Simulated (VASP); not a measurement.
# LiZn3 (P1) in VASP: further runs, part 2 of 2

VASP 6.6.1.

## Step 5: Single point, r2SCAN

The input, POSCAR:

```
LiZn3
1.0
   -0.0359700000      2.9513600000      3.0171200000
    3.0429100000     -0.0571200000      3.0382700000
    3.0076500000      2.9372500000     -0.0218700000
Li Zn
1 3
Direct
    0.9898585776      0.9934756217      1.0025833181
    0.2347100000      0.2415000000      0.3119300000
    0.7284500000      0.7558400000      0.7037900000
    0.4233400000      0.5277200000      0.5339900000
```

The input, INCAR.step1:

```
SYSTEM = LiZn3
ALGO     = Normal         ! electronic algorithm
EDIFF    = 1E-4           ! SCF threshold, eV
ENCUT    = 520            ! plane-wave cutoff, eV
GGA      = PE             ! functional
ISMEAR   = -1             ! smearing method
LASPH    = .TRUE.         ! aspherical terms in the spheres
LCHARG   = .FALSE.        ! write CHGCAR
LREAL    = .FALSE.        ! projectors in reciprocal space
LWAVE    = .TRUE.         ! write WAVECAR
NBANDS   = 28             ! bands
NELM     = 100            ! most SCF steps
PREC     = Accurate       ! precision mode
SIGMA    = 0.1            ! smearing width, eV
```

The input, INCAR.step2:

```
SYSTEM = LiZn3
ALGO     = Normal         ! electronic algorithm
EDIFF    = 1E-7           ! SCF threshold, eV
ENCUT    = 520            ! plane-wave cutoff, eV
ISIF     = 2              ! what is computed and relaxed
ISMEAR   = -1             ! smearing method
ISTART   = 1            
LASPH    = .TRUE.         ! aspherical terms in the spheres
LCHARG   = .FALSE.        ! write CHGCAR
LMIXTAU  = .TRUE.       
LREAL    = .FALSE.        ! projectors in reciprocal space
LWAVE    = .FALSE.        ! write WAVECAR
METAGGA  = R2SCAN         ! meta-GGA
NBANDS   = 28             ! bands
NELM     = 100            ! most SCF steps
PREC     = Accurate       ! precision mode
SIGMA    = 0.1            ! smearing width, eV
```

The input, KPOINTS:

```
k-points
0
G
  5 5 5
  0 0 0
```

Potentials or basis: VASP PAW PBE potentials, release 64 (Li_sv, Zn).

On the command line:

```
cat potpaw_PBE.64/Li_sv/POTCAR potpaw_PBE.64/Zn/POTCAR > POTCAR
cp INCAR.step1 INCAR
mpirun -np 1 vasp_std > vasp.out
cp INCAR.step2 INCAR
mpirun -np 1 vasp_std > vasp.out
```

OUTCAR:

```text
SYSTEM = LiZn3
   EDIFF = 1E-7
   ENCUT = 520
   ISIF = 2
   ISMEAR = -1
   ISTART = 1
   LASPH = .TRUE.
   LREAL = .FALSE.
   METAGGA = R2SCAN
   NELM = 100
   PREC = Accurate

 ion  position               nearest neighbor table
   1  0.990  0.993  0.003-   2 2.41   3 2.44   3 2.60   2 2.66   2 2.66   3 2.70   3 2.75   2 2.76

   2  0.235  0.242  0.312-   1 2.41   4 2.41   4 2.53   3 2.65   1 2.66   1 2.66   4 2.71   1 2.76
                             3 2.79   4 2.84   3 3.04
   3  0.728  0.756  0.704-   4 2.44   4 2.44   1 2.44   1 2.60   2 2.65   1 2.70   1 2.75   4 2.75
[... 952 lines left out ...]
  -------------------------------------------------------------------------------------
  Total        0.9143505      1.2796543      1.0751176      0.6333015      0.4823360     -0.1779345
  in kB       26.6491685     37.2961155     31.3347991     18.4578641     14.0579070     -5.1859827
  external PRESSURE =      31.7600277 kB  Pullay stress =       0.0000000 kB

 VOLUME and BASIS-vectors are now :
 -----------------------------------------------------------------------------
  energy-cutoff  :      520.00
  volume of cell :       54.97
      direct lattice vectors                 reciprocal lattice vectors
    -0.035970000  2.951360000  3.017120000    -0.162318064  0.167442366  0.165713899
     3.042910000 -0.057120000  3.038270000     0.162384873 -0.165060290  0.163398645
     3.007650000  2.937250000 -0.021870000     0.166255670  0.168997891 -0.163332383

 POSITION                                       TOTAL-FORCE (eV/Angst)
 -----------------------------------------------------------------------------------
      2.99522      2.87227      6.00491         0.195940     -0.071920     -0.073389
      1.66460      1.59514      1.43507        -0.529236     -0.981518     -0.022373
      4.39050      4.17395      4.47888         0.841836      0.467570     -0.170268
      3.19663      2.78775      2.86895        -0.508541      0.585868      0.266031
 -----------------------------------------------------------------------------------
    total drift:                                0.038030      0.003655      0.056170

  FREE ENERGIE OF THE ION-ELECTRON SYSTEM (eV)
  ---------------------------------------------------
  free  energy   TOTEN  =       -29.5019278103 eV

  energy  without entropy=      -29.4675554650  energy(sigma->0) =      -29.48474164
```

OSZICAR.step1:

```text
N       E                     dE             d eps       ncg     rms          rms(c)
DAV:   1     0.226496136549E+03    0.22650E+03   -0.18102E+04  3536   0.205E+03
DAV:   2     0.862286124797E+01   -0.21787E+03   -0.21146E+03  3532   0.369E+02
DAV:   3    -0.588759007230E+01   -0.14510E+02   -0.14374E+02  3932   0.102E+02
DAV:   4    -0.627171983217E+01   -0.38413E+00   -0.38227E+00  4884   0.140E+01
DAV:   5    -0.627693448100E+01   -0.52146E-02   -0.52138E-02  3968   0.147E+00    0.560E+00
DAV:   6    -0.562590504174E+01    0.65103E+00   -0.28225E+00  4420   0.310E+01    0.395E+00
DAV:   7    -0.558497305332E+01    0.40932E-01   -0.23797E-01  4172   0.101E+01    0.198E+00
DAV:   8    -0.556951637139E+01    0.15457E-01   -0.61781E-02  4496   0.855E+00    0.410E-01
DAV:   9    -0.556782333251E+01    0.16930E-02   -0.12681E-02  4280   0.412E+00    0.118E-01
DAV:  10    -0.556783740779E+01   -0.14075E-04   -0.46205E-03  5368   0.139E+00    0.693E-02
DAV:  11    -0.556785434092E+01   -0.16933E-04   -0.20564E-03  3924   0.130E+00    0.380E-02
DAV:  12    -0.556786482777E+01   -0.10487E-04   -0.23378E-04  2664   0.448E-01
   1 F= -.55678648E+01 E0= -.55506722E+01  d E =-.343852E-01
```

Wall time 4.8 min (1 thread of Intel Xeon Platinum 8259CL at 2.50GHz (Skylake/Cascade Lake), shared host); peak memory 0.23 GiB.

Results:

| Item | Value |
| --- | --- |
| Free energy | -29.5019 eV |
| Largest force | 1.115 eV/Å |
| Band gap on the k mesh | zero (an odd number of electrons rules out a gap without spin polarisation) |

Forces on the atoms (eV/Å):
```
Li   0.196 -0.072 -0.073
Zn  -0.529 -0.982 -0.022
Zn   0.842  0.468 -0.170
Zn  -0.509  0.586  0.266
```

Caveat: the k points lie up to 0.36 Å⁻¹ apart, too coarse for converged energies and pressures of a metal; the cutoff is under 1.25 times the usual one of these potentials, so pressure, stress and relaxed cells hold a basis-set (Pulay) error; the PAW data sets were made with another functional, which shifts forces and pressure a little.

## Step 6: Single point, r2SCAN

This run uses another cell than the first one, of 13.81 Å³/atom.

The input, POSCAR:

```
LiZn3
1.0
   -0.0360298504      2.9562707578      3.0221401756
    3.0479730875     -0.0572150418      3.0433253671
    3.0126544185      2.9421372802     -0.0219063894
Li Zn
1 3
Direct
    0.9925100000      0.9960900000      0.9999700000
    0.2347100000      0.2415000000      0.3119300000
    0.7284500000      0.7558400000      0.7037900000
    0.4233400000      0.5277200000      0.5339900000
```

The input, INCAR.step1:

```
SYSTEM = LiZn3
  ALGO = Normal
  EDIFF = 1E-4
  ENCUT = 520
  GGA = PE
  ISMEAR = -1
  LASPH = .True.
  LCHARG = .False.
  LREAL = .False.
  LWAVE = .True.
  NBANDS = 28
  NELM = 100
  PREC = Accurate
  SIGMA = 0.1
```

The input, INCAR.step2:

```
SYSTEM = LiZn3
  ALGO = Normal
  EDIFF = 1E-7
  ENCUT = 520
  ISIF = 2
  ISMEAR = -1
  ISTART = 1
  LASPH = .True.
  LCHARG = .False.
  LMIXTAU = .True.
  LREAL = .False.
  LWAVE = .False.
  METAGGA = R2SCAN
  NBANDS = 28
  NELM = 100
  PREC = Accurate
  SIGMA = 0.1
```

The input, KPOINTS:

```
k-points
0
Gamma
  5 5 5
  0 0 0
```

Potentials or basis: VASP PAW PBE potentials, release 64 (Li_sv, Zn).

On the command line:

```
cat potpaw_PBE.64/Li_sv/POTCAR potpaw_PBE.64/Zn/POTCAR > POTCAR
cp INCAR.step1 INCAR
mpirun -np 1 vasp_std > vasp.out
cp INCAR.step2 INCAR
mpirun -np 1 vasp_std > vasp.out
```

Run time: 4.7 min. Hardware: 1 thread of Intel Xeon Platinum 8259CL at 2.50GHz (Skylake/Cascade Lake), shared host; peak memory 0.23 GiB.

Results (log left out):

| Quantity | Value |
| --- | --- |
| Free energy | -29.5055 eV |
| Largest force | 1.117 eV/Å |
| Band gap on the k mesh | zero (an odd number of electrons rules out a gap without spin polarisation) |

Forces in eV/Å, atoms in the order of the input:
```
Li   0.232 -0.040 -0.148
Zn  -0.537 -0.979  0.013
Zn   0.807  0.450 -0.138
Zn  -0.502  0.569  0.273
```

Levels at points of the mesh, in eV from the Fermi level:
```csv
k point,band 18,band 19,band 20,band 21,band 22,band 23
"(0.00, 0.00, 0.00)",2.18,2.66,3.00,3.30,3.57,3.70
```

Caveat: the k points lie up to 0.36 Å⁻¹ apart, too coarse for converged energies and pressures of a metal; the cutoff is under 1.25 times the usual one of these potentials, so pressure, stress and relaxed cells hold a basis-set (Pulay) error; the PAW data sets were made with another functional, which shifts forces and pressure a little.

## Step 7: Summary

```csv
cell,gap on the mesh (eV),largest force (eV/Å)
"a = 4.221, b = 4.300, c = 4.204 Å, angles 60.4, 61.4, 60.7°, 4 atoms, atomic positions A",none,1.15
"a = 4.221, b = 4.300, c = 4.204 Å, angles 60.4, 61.4, 60.7°, 4 atoms, atomic positions B",none,1.12
"a = 4.228, b = 4.308, c = 4.211 Å, angles 60.4, 61.4, 60.7°, 4 atoms, atomic positions C",none,1.12
```

Alike in all rows: task single point; level r2SCAN; potentials or basis VASP PAW PBE potentials, release 64 (Li_sv, Zn); no spin polarisation; k mesh 5 × 5 × 5; cutoff (eV) 520; smearing fermi-dirac 0.1 eV.

Caveats: all runs use coarse meshes; the cutoff is under 1.25 times the usual one of these potentials, so pressure, stress and relaxed cells hold a basis-set (Pulay) error; the PAW data sets were made with another functional, which shifts forces and pressure a little.

Total energies depend on the potentials used, so only differences within one code and one set of settings carry meaning.
